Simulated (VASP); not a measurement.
# InSe: molecular dynamics, part 4 of 6

What do the atoms of InSe do when heated? The start is a cell from a database of measured crystal structures.

VASP 6.6.1; LDA; plane waves and PAW (In, Se).

So far. Step 2 (Relax the host): The run ended after 20 ionic steps, 1.814 eV below its first step, once forces and stress met EDIFFG = -0.02. Step 3 (Relax the host again, on a new basis): The start already met the threshold, so nothing moved.

The database entry behind the starting cell differs from later determinations by our own check (c about 1.7 % long), so it need not match the best structure at ambient conditions.

### Step 4. Molecular dynamics, ensemble langevin, n steps 150 (continued)

The trajectory, sampled:

| time (fs) | T (K) | potential (meV/atom) |
| --- | --- | --- |
| 2.0 | 1184 | 0.0 |
| 22.0 | 995 | 27.6 |
| 42.0 | 753 | 77.1 |
| 62.0 | 931 | 89.8 |
| 82.0 | 943 | 90.4 |
| 102.0 | 907 | 94.3 |
| 122.0 | 971 | 105.4 |
| 142.0 | 863 | 117.3 |
| 160.0 | 780 | 139.5 |
| 180.0 | 970 | 158.2 |
| 200.0 | 1138 | 145.7 |
| 220.0 | 1115 | 135.3 |
| 240.0 | 1103 | 151.5 |
| 260.0 | 985 | 147.7 |
| 280.0 | 930 | 129.6 |
| 300.0 | 1216 | 112.5 |

Mean square displacement at the end: In 0.21 Å², Se 0.46 Å².

Positions (Å) and forces (eV/Å) at 300.0 fs:

```xyz
32
Lattice="7.972 0.000 0.000 -3.986 6.904 0.000 0.000 0.000 16.427" Properties=species:S:1:pos:R:3:forces:R:3 pbc="T T T"
In    1.935    1.135   14.049   -0.455    1.777   -0.502
In    0.103    4.559   14.025    0.032   -0.906   -0.946
In    5.682    1.470   13.841    0.106    0.674   -0.110
In    4.270    5.006   13.725   -0.108    0.904   -0.625
In   -0.346    2.215    5.496    0.641   -0.169   -0.316
In   -1.956    5.487    5.572   -0.135    0.142   -0.575
In    3.988    2.111    5.044   -0.333   -0.236    0.795
In    1.450    5.632    6.025    0.767   -0.188   -1.075
In    2.355    1.056   11.392   -0.209    0.416   -1.559
In   -0.082    4.646   10.958   -1.080   -1.103    1.154
In    5.967    1.761   11.122    0.984   -0.541    0.270
In    4.055    5.221   10.866    0.042    0.531    0.290
In    0.042    1.837    2.660   -0.359    0.399    0.185
In   -1.554    5.996    2.842   -0.334   -0.172    0.295
In    4.166    2.430    2.425    0.705    0.609   -0.024
In    2.252    5.804    2.937   -1.126    0.353    1.157
Se    1.946    1.036    6.604   -0.287    0.465   -0.147
Se   -0.321    4.667    8.094   -0.523   -0.889    1.366
Se    5.727    1.201    6.905   -0.139   -0.005    0.241
Se    3.945    4.277    6.471   -0.457    0.571    0.361
Se   -0.207    1.798   15.428    0.095    0.681   -0.048
Se   -1.418    6.101   15.358   -0.181   -1.324    1.401
Se    3.694    2.989   15.083    0.095   -1.182    0.557
Se    2.009    6.047   14.756    0.446   -0.614    0.191
Se    2.233    1.317    1.277   -0.884   -0.543   -0.334
Se    0.230    4.368    1.973    0.234   -0.319   -0.590
Se    5.633    0.792    1.051    0.534   -0.128    0.047
Se    4.241    5.025    1.649    0.848   -0.448   -0.715
Se    0.571    2.241    9.206    0.009   -1.050   -0.176
Se   -2.097    6.291    8.792   -0.409    1.369    0.623
Se    3.962    2.802   10.063   -0.517   -0.252   -0.658
Se    1.584    6.156    9.984    2.006    1.193   -0.514
```

Numbers from this step:

```yaml
electronic_cycles: 618
electrons: 144
mean_temperature_over_the_second_half: 999.8 K
mean_potential_energy_over_the_second_half: -3.685 eV/atom
```

Second half of the stage. Pair distribution g(r) against r; read off at these points:

```
r (Å)  In-In  In-Se  Se-Se
 0.04      0      0      0
 0.21      0      0      0
 0.47      0      0      0
 0.64      0      0      0
 0.90      0      0      0
 1.07      0      0      0
 1.24      0      0      0
 1.50      0      0      0
 1.67      0      0      0
 1.84      0      0      0
 2.10      0      0      0
 2.27      0  0.033      0
 2.53  0.405   3.60  0.027
 2.70   1.56   4.17  0.024
 2.87  0.753   1.53   0.23
 3.13  0.458   1.05  0.617
 3.30  0.317  0.135   1.71
 3.47   0.43   0.05   1.48
 3.73   1.75  0.335   2.59
 3.81   2.23  0.291   2.58
 3.90   1.86  0.369   2.53
 4.16   1.88  0.689   2.02
 4.33   2.00   0.87   1.64
 4.50   1.22   1.04  0.699
 4.76   1.59   1.26   0.64
 4.93   1.33   1.01  0.334
 5.10  0.949  0.929  0.312
 5.36  0.499   1.18  0.349
 5.44  0.746  0.906  0.443
 5.53  0.576   1.05  0.655
 5.79  0.356   1.76  0.809
 5.96  0.287   1.89  0.311
```

Beyond half the shortest lattice vector, 4.0 Å, g(r) counts periodic images.

From every step, with the plain mean of all displacements taken off; figures from the saved frames alone differ a little. Table of mean square displacement by time:

```csv
time (fs),In (Å²),Se (Å²)
10,0.0018,0.004
20,0.0067,0.0147
30,0.014,0.0299
40,0.0234,0.0462
50,0.0337,0.0595
60,0.0442,0.0709
70,0.0555,0.0846
80,0.0637,0.100
90,0.0691,0.116
100,0.0747,0.131
110,0.082,0.147
120,0.0899,0.162
130,0.0975,0.175
140,0.107,0.189
150,0.116,0.205
160,0.125,0.221
170,0.131,0.238
180,0.133,0.261
190,0.134,0.277
200,0.138,0.290
210,0.146,0.299
220,0.160,0.301
230,0.177,0.303
240,0.193,0.309
250,0.205,0.318
260,0.211,0.335
270,0.214,0.356
280,0.215,0.388
290,0.214,0.426
```

Measured cost of this study's runs, whether or not they are used above (VASP, LDA, InSe), all on 4 MPI ranks of Intel Xeon Platinum 8259CL at 2.50GHz (Skylake/Cascade Lake), shared host:

| run | atoms | k-mesh | cutoff | wall time |
| --- | --- | --- | --- | --- |
| cell relaxation | 8 | 5×5×2 | 350 eV | 5.7 min |
| cell relaxation | 8 | 6×6×2 | 350 eV | 32 s |
| dynamics of 150 steps | 32 | 1×1×1 | 220 eV | 18 min |
| dynamics of 200 steps | 32 | 1×1×1 | 220 eV | 14 min |

[end of part 4 of 6]

[Lines on the potential files, build, host, timing and source positions are cut from VASP's logs without a mark.]

[Logs are printed without paths, hosts, clocks, repeated set-up lines and the standing remarks that a program may print on its own settings, such as how far it seeks lower states.]

[Hosts, paths, dates, database ids (printed as entryN), source tags and the programs' standing remarks are cut or masked in the printed files.]

[Runs that stopped without an error message from VASP are left out.]
